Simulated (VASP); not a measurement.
# ZrZn (Pm-3m) in VASP: further runs

The runs below take ZrZn through single point, relaxation of cell and atoms, with PBEsol.

All numbers are computed with VASP 6.6.1; they aren't measurements. Logs are shortened: lines on timing, memory, paths and dates and some standing lists are left out, and cuts for length are marked.

## (1) The cell of the first run

The structure is cubic, space group Pm-3m (No. 221). The conventional cell has a = 3.292 Å, b = 3.292 Å, c = 3.292 Å, α = 90.00°, β = 90.00°, γ = 90.00°. Zr (site symmetry m-3m) has 8 Zn at 2.85 Å and 6 Zr at 3.29 Å within 3.8 Å. Zn (site symmetry m-3m) has 8 Zr at 2.85 Å and 6 Zn at 3.29 Å within 3.8 Å.

## (2) Single point, PBEsol

INCAR reads:

```
PREC = Accurate
ENCUT = 500
EDIFF = 1E-6
ISMEAR = -1
SIGMA = 0.08
LREAL = False
LASPH = True
NELM = 120
ALGO = Normal
ISIF = 2
LWAVE = False
LCHARG = False
GGA = PS
NBANDS = 19
GGA_COMPAT = False
```

KPOINTS reads:

```
Automatic mesh
0
Gamma
  10 10 10
```

POSCAR reads:

```
ZrZn
1.0
    3.2924133627      0.0000000000      0.0000000000
    0.0000000000      3.2924133627      0.0000000000
    0.0000000000      0.0000000000      3.2924133627
Zr Zn
1 1
Direct
    0.5000000000      0.5000000000      0.5000000000
    0.0000000000      0.0000000000      0.0000000000
```

Potentials or basis: VASP PAW PBE potentials, release 64 (Zr_sv, Zn).

Run with:

```console
$ cat potpaw_PBE.64/Zr_sv/POTCAR potpaw_PBE.64/Zn/POTCAR > POTCAR
$ mpirun -np 1 vasp_std > vasp.out
```

OUTCAR:

```text
PREC = Accurate
   ENCUT = 500
   EDIFF = 1E-6
   ISMEAR = -1
   LREAL = False
   LASPH = True
   NELM = 120
   ISIF = 2
   GGA = PS

 ion  position               nearest neighbor table
   1  0.500  0.500  0.500-   2 2.85   2 2.85   2 2.85   2 2.85   2 2.85   2 2.85   2 2.85   2 2.85

   2  0.000  0.000  0.000-   1 2.85   1 2.85   1 2.85   1 2.85   1 2.85   1 2.85   1 2.85   1 2.85

  LATTYP: Found a simple cubic cell.
 ALAT       =     3.2924133627

  Lattice vectors:

 A1 = (   3.2924133627,   0.0000000000,   0.0000000000)
 A2 = (   0.0000000000,   3.2924133627,   0.0000000000)
 A3 = (   0.0000000000,   0.0000000000,   3.2924133627)

Analysis of symmetry for initial positions (statically):
=====================================================================
 Subroutine PRICEL returns:
 Original cell was already a primitive cell.

 Routine SETGRP: Setting up the symmetry group for a
 simple cubic supercell.

 Subroutine GETGRP returns: Found 48 space group operations
 (whereof 48 operations were pure point group operations)
 out of a pool of 48 trial point group operations.

The static configuration has the point symmetry O_h .

Analysis of symmetry for dynamics (positions and initial velocities):
=====================================================================
 Subroutine PRICEL returns:
 Original cell was already a primitive cell.

 Routine SETGRP: Setting up the symmetry group for a
 simple cubic supercell.

 Subroutine GETGRP returns: Found 48 space group operations
 (whereof 48 operations were pure point group operations)
 out of a pool of 48 trial point group operations.

The dynamic configuration has the point symmetry O_h .

 Subroutine INISYM returns: Found 48 space group operations
 (whereof 48 operations are pure point group operations),
 and found     1 'primitive' translations

----------------------------------------------------------------------------------------

                                     Primitive cell

  volume of cell :      35.6897

  direct lattice vectors                    reciprocal lattice vectors
     3.292413363  0.000000000  0.000000000     0.303728569  0.000000000  0.000000000
     0.000000000  3.292413363  0.000000000     0.000000000  0.303728569  0.000000000
     0.000000000  0.000000000  3.292413363     0.000000000  0.000000000  0.303728569

  length of vectors
     3.292413363  3.292413363  3.292413363     0.303728569  0.303728569  0.303728569

  position of ions in fractional coordinates (direct lattice)
     0.500000000  0.500000000  0.500000000
     0.000000000  0.000000000  0.000000000

  ion indices of the primitive-cell ions
   primitive index   ion index
                 1           1
                 2           2

----------------------------------------------------------------------------------------

 KPOINTS: Automatic mesh

Automatic generation of k-mesh.
 Grid dimensions read from file:
 generate k-points for:   10   10   10

 Generating k-lattice:

  Cartesian coordinates                     Fractional coordinates (reciprocal lattice)
     0.030372857  0.000000000  0.000000000     0.100000000  0.000000000  0.000000000
     0.000000000  0.030372857  0.000000000     0.000000000  0.100000000  0.000000000
     0.000000000  0.000000000  0.030372857     0.000000000  0.000000000  0.100000000

  Length of vectors
     0.030372857  0.030372857  0.030372857

  Shift w.r.t. Gamma in fractional coordinates (k-lattice)
     0.000000000  0.000000000  0.000000000

 Subroutine IBZKPT returns following result:
 ===========================================

 Found     56 irreducible k-points:

 Following reciprocal coordinates:
            Coordinates               Weight
  0.000000  0.000000  0.000000      1.000000
  0.100000  0.000000  0.000000      6.000000
  0.200000  0.000000  0.000000      6.000000
  0.300000  0.000000  0.000000      6.000000
  0.400000  0.000000  0.000000      6.000000
  0.500000  0.000000  0.000000      3.000000
[... 16 lines left out ...]
  0.200000  0.100000  0.100000     24.000000
  0.300000  0.100000  0.100000     24.000000
 [... further k-points ...]
   k-points           NKPTS =     56   k-points in BZ     NKDIM =     56   number of bands    NBANDS=     19
   number of dos      NEDOS =    301   number of ions     NIONS =      2
   total plane-waves  NPLWV =  13824
   dimension x,y,z NGX =    24 NGY =   24 NGZ =   24
   dimension x,y,z NGXF=    48 NGYF=   48 NGZF=   48
   ions per type =               1   1
   NGX,Y,Z   is equivalent  to a cutoff of  12.12, 12.12, 12.12 a.u.
   NGXF,Y,Z  is equivalent  to a cutoff of  24.24, 24.24, 24.24 a.u.
 SYSTEM =  unknown system
   PREC   = accura    normal or accurate (medium, high low for compatibility)
   ISTART =      0    job   : 0-new  1-cont  2-samecut
   ICHARG =      2    charge: 1-file 2-atom 10-const
   ISPIN  =      1    spin polarized calculation?
   LNONCOLLINEAR =      F non collinear calculations
   LSORBIT =      F    spin-orbit coupling
   LASPH  =      T    aspherical Exc in radial PAW
   ENCUT  =  500.0 eV  36.75 Ry    6.06 a.u.   6.00  6.00  6.00*2*pi/ulx,y,z
   NELM   =    120;   NELMIN=  2; NELMDL= -5     # of ELM steps
   EDIFF  = 0.1E-05   stopping-criterion for ELM
   LREAL  =      F    real-space projection
   EDIFFG = 0.1E-04   stopping-criterion for IOM
   NSW    =      0    number of steps for IOM
   IBRION =     -1    ionic relax: 0-MD 1-quasi-New 2-CG
   NFREE  =      0    steps in history (QN), initial steepest desc. (CG)
   ISIF   =      2    stress and relaxation
   ISYM   =      2    0-nonsym 1-usesym 2-fastsym
   POTIM  = 0.5000    time-step for ionic-motion
   TEBEG  =    0.0;   TEEND  =   0.0 temperature during run
   PSTRESS=    0.0 pullay stress
   NELECT =      24.0000    total number of electrons
   NUPDOWN=      -1.0000    fix difference up-down
   EMIN   =  10.00;   EMAX   =-10.00  energy-range for DOS
   EFERMI =   0.00;   METHOD = LEGACY
   ISMEAR =    -1;   SIGMA  =   0.08  broadening in eV -4-tet -1-fermi 0-gaus
   EFERMI_NEDOS =   21; number of points for ismear=-14 and -15
   IALGO  =     38    algorithm
   IMIX   =      4    mixing-type and parameters
     AMIX     =   0.40;   BMIX     =  1.00
     AMIX_MAG =   1.60;   BMIX_MAG =  1.00
  volume/ion in A,a.u.               =      17.84       120.42
  Fermi-wavevector in a.u.,A,eV,Ry     =   1.434270  2.710377 27.988955  2.057130
  Thomas-Fermi vector in A             =   2.553697
   LORBIT       =      0    0 simple, 1 ext, 2 COOP (PROOUT), +10 PAW based schemes
   GGA     = PS    functional components
   LHFCALC =     F    Hartree Fock is set to
   AEXX    =    0.0000 exact exchange contribution
   IVDW    =     0    specifies the selected vdW correction
   LEPSILON=     F    determine dielectric tensor
   LRPA    =     F    only Hartree local field effects (RPA)
 non-spin polarized calculation
  energy-cutoff  :      500.00
  volume of cell :       35.69
 maximum number of plane-waves:       934
   NGX = 13   NGY = 13   NGZ = 13

 number of electron      23.9999965 magnetization

 Free energy of the ion-electron system (eV)
  ---------------------------------------------------
  ext. energy  EPLUGINS =         0.00000000
  ---------------------------------------------------
  free energy    TOTEN  =       -11.27088109 eV

  energy without entropy =      -11.25728545  energy(sigma->0) =      -11.26408327

 E-fermi :   7.0261     XC(G=0): -11.7854

 val. band max:        6.9037522233   @ k =   0.5000   0.2000   0.0000
 cond. band min:       7.0670220258   @ k =   0.5000   0.2000   0.1000
 fundamental gap:      0.1632698025
 Fermi energy:         7.0260702915

 k-point     1 :       0.0000    0.0000    0.0000
  band No.  band energies     occupation
      1     -41.6814      2.00000
      2     -19.5594      2.00000
      3     -19.5594      2.00000
      4     -19.5594      2.00000
      5      -1.0224      2.00000
      6      -0.3626      2.00000
[... 11 lines left out ...]
     18      12.6529      0.00000
     19      18.8567      0.00000

 k-point     2 :       0.1000    0.0000    0.0000
  band No.  band energies     occupation
      1     -41.6779      2.00000
      2     -19.6036      2.00000
      3     -19.5558      2.00000
      4     -19.5558      2.00000
      5      -0.8460      2.00000
      6      -0.3480      2.00000
[... 11 lines left out ...]
     18      13.3774      0.00000
     19      19.3595      0.00000

 k-point     3 :       0.2000    0.0000    0.0000
  band No.  band energies     occupation
      1     -41.6689      2.00000
      2     -19.7174      2.00000
      3     -19.5463      2.00000
      4     -19.5463      2.00000
      5      -0.3727      2.00000
      6      -0.3097      2.00000
[... 11 lines left out ...]
     18      14.6987      0.00000
     19      18.1843      0.00000

 k-point     4 :       0.3000    0.0000    0.0000
  band No.  band energies     occupation
      1     -41.6577      2.00000
      2     -19.8548      2.00000
      3     -19.5346      2.00000
      4     -19.5346      2.00000
      5      -0.2619      2.00000
      6      -0.1733      2.00000
[... 11 lines left out ...]
     18      16.1707      0.00000
     19      16.9821      0.00000

 k-point     5 :       0.4000    0.0000    0.0000
  band No.  band energies     occupation
      1     -41.6486      2.00000
      2     -19.9636      2.00000
      3     -19.5251      2.00000
      4     -19.5251      2.00000
      5      -0.2229      2.00000
      6      -0.0928      2.00000
[... 11 lines left out ...]
     18      17.7326      0.00000
     19      17.7326      0.00000
[... 334 lines left out ...]
      2     -19.9340      2.00000
      3     -19.9340      2.00000
      4     -19.4799      2.00000
      5      -0.3743      2.00000
      6      -0.3106      2.00000
[... 11 lines left out ...]
     18      15.1074      0.00000
     19      15.8529      0.00000

 k-point    22 :       0.1000    0.1000    0.1000
  band No.  band energies     occupation
      1     -41.6711      2.00000
      2     -19.6019      2.00000
      3     -19.5926      2.00000
      4     -19.5926      2.00000
      5      -0.5215      2.00000
      6      -0.2923      2.00000
[... 11 lines left out ...]
     18      13.4870      0.00000
     19      20.0335      0.00000

 k-point    23 :       0.2000    0.1000    0.1000
  band No.  band energies     occupation
      1     -41.6621      2.00000
      2     -19.7083      2.00000
      3     -19.5875      2.00000
      4     -19.5827      2.00000
      5      -0.2620      2.00000
      6      -0.2352      2.00000
[... 11 lines left out ...]
     18      14.5496      0.00000
     19      18.8417      0.00000

 k-point    24 :       0.3000    0.1000    0.1000
  band No.  band energies     occupation
      1     -41.6510      2.00000
      2     -19.8437      2.00000
      3     -19.5743      2.00000
      4     -19.5704      2.00000
      5      -0.2241      2.00000
      6      -0.1441      2.00000
[... 11 lines left out ...]
     18      15.8044      0.00000
     19      17.9654      0.00000

 [... further k-points ...]

------------------------ aborting loop because EDIFF is reached ----------------------------------------

  FORCE on cell =-STRESS in cart. coord.  units (eV):
  Direction    XX          YY          ZZ          XY          YZ          ZX
  --------------------------------------------------------------------------------------
  -------------------------------------------------------------------------------------
  Total        0.0644638      0.0644638      0.0644638     -0.0000000     -0.0000000      0.0000000
  in kB        2.8939004      2.8939004      2.8939004     -0.0000000     -0.0000000      0.0000000
  external PRESSURE =       2.8939004 kB  Pullay stress =       0.0000000 kB

 VOLUME and BASIS-vectors are now :
 -----------------------------------------------------------------------------
  energy-cutoff  :      500.00
  volume of cell :       35.69
      direct lattice vectors                 reciprocal lattice vectors
     3.292413363  0.000000000  0.000000000     0.303728569  0.000000000  0.000000000
     0.000000000  3.292413363  0.000000000     0.000000000  0.303728569  0.000000000
     0.000000000  0.000000000  3.292413363     0.000000000  0.000000000  0.303728569

 POSITION                                       TOTAL-FORCE (eV/Angst)
 -----------------------------------------------------------------------------------
      1.64621      1.64621      1.64621         0.000000      0.000000      0.000000
      0.00000      0.00000      0.00000         0.000000      0.000000      0.000000
 -----------------------------------------------------------------------------------
    total drift:                                0.000000      0.000000     -0.000000

  FREE ENERGIE OF THE ION-ELECTRON SYSTEM (eV)
  ---------------------------------------------------
  free  energy   TOTEN  =       -11.2708810904 eV

  energy  without entropy=      -11.2572854491  energy(sigma->0) =      -11.26408327
```

Run time: 32 s. Hardware: 1 thread of Intel Xeon 8259CL, shared host; peak memory 0.16 GiB.

What came out:

```yaml
Free_energy: -11.2709 eV
Pressure: 0.3 GPa
Band_gap_on_the_k_mesh: zero (bands 12 and 13 overlap by 0.31 eV)
```

Levels at points of the mesh, in eV from the Fermi level:
| k point | band 10 | band 11 | band 12 | band 13 | band 14 | band 15 |
| --- | --- | --- | --- | --- | --- | --- |
| (0.00, 0.00, 0.00) | -7.02 | -0.93 | -0.93 | 3.62 | 3.62 | 3.62 |
| (0.50, 0.00, 0.00) | -4.26 | -4.17 | -0.65 | 0.70 | 0.70 | 3.67 |
| (0.50, 0.50, 0.00) | -4.47 | -0.41 | -0.25 | -0.25 | 2.14 | 2.14 |
| (0.50, 0.50, 0.50) | -2.85 | -2.85 | -2.85 | 0.46 | 5.17 | 5.17 |

Caveat: the PAW data sets were made with another functional, which shifts forces and pressure a little.

## (3) Relaxation of cell and atoms, PBEsol

This run uses another cell than the first one, of 18.56 Å³/atom.

INCAR reads:

```
ALGO = Normal ; EDIFF = 1E-7
EDIFFG = -0.002 ; ENCUT = 500
GGA = PS ; GGA_COMPAT = False
IBRION = 2 ; ISIF = 3
ISMEAR = -1 ; LASPH = True
LCHARG = False ; LREAL = False
LWAVE = False ; NELM = 120
NELMIN = 4 ; NSW = 100
PREC = Accurate ; SIGMA = 0.08
```

KPOINTS reads:

```
k-points
0
Gamma
  10 10 10
```

POSCAR reads:

```
ZrZn
1.0
    3.3360000000      0.0000000000      0.0000000000
    0.0000000000      3.3360000000      0.0000000000
    0.0000000000      0.0000000000      3.3360000000
Zr Zn
1 1
Direct
    0.5000000000      0.5000000000      0.5000000000
    0.0000000000      0.0000000000      0.0000000000
```

Potentials or basis: VASP PAW PBE potentials, release 64 (Zr_sv, Zn).

Run with:

```console
$ cat potpaw_PBE.64/Zr_sv/POTCAR potpaw_PBE.64/Zn/POTCAR > POTCAR
$ mpirun -np 1 vasp_std > vasp.out
```

Run time: 75 s. Hardware: 1 thread of Intel Xeon 8259CL, shared host; peak memory 0.17 GiB.

It converged, with:

```
Free energy                           : -11.2714 eV
Relaxed volume                        : 17.89 Å³/atom
Relaxed cell                          : a = 3.295 Å, b = 3.295 Å, c = 3.295 Å, α = 90.00°, β = 90.00°, γ = 90.00°
Space group after relaxing (to 0.1 Å) : Pm-3m (No. 221)
Energy gained by relaxing             : 8.8 meV/atom
Ionic steps                           : 3
Pressure after relaxing               : 0.0 GPa
Band gap on the k mesh                : zero (bands 12 and 13 overlap by 0.31 eV)
```

Step by step:
| step | energy change (eV) | largest force (eV/Å) | pressure (GPa) | volume (Å³) |
| --- | --- | --- | --- | --- |
| 1 | 0.0000 | 0.0000 | -4.04 | 37.13 |
| 2 | -0.0046 | 0.0000 | 3.92 | 34.67 |
| 3 | -0.0176 | 0.0000 | -0.01 | 35.77 |

Final structure:
```
Zr Zn
1.0
     3.29501    0.00000    0.00000
     0.00000    3.29501    0.00000
     0.00000    0.00000    3.29501
Zr Zn
1 1
Direct
  0.50000 0.50000 0.50000
  0.00000 0.00000 0.00000
```

Levels at points of the mesh, in eV from the Fermi level:
```
           k point  band 10  band 11  band 12  band 13  band 14  band 15
(0.00, 0.00, 0.00)    -7.01    -0.93    -0.93     3.60     3.60     3.60
(0.50, 0.00, 0.00)    -4.26    -4.17    -0.65     0.70     0.70     3.66
(0.50, 0.50, 0.00)    -4.46    -0.41    -0.25    -0.25     2.14     2.14
(0.50, 0.50, 0.50)    -2.84    -2.84    -2.84     0.46     5.16     5.16
```

Caveat: the PAW data sets were made with another functional, which shifts forces and pressure a little.

The gap in the log of VASP goes by the Fermi energy; the results here count the filled bands.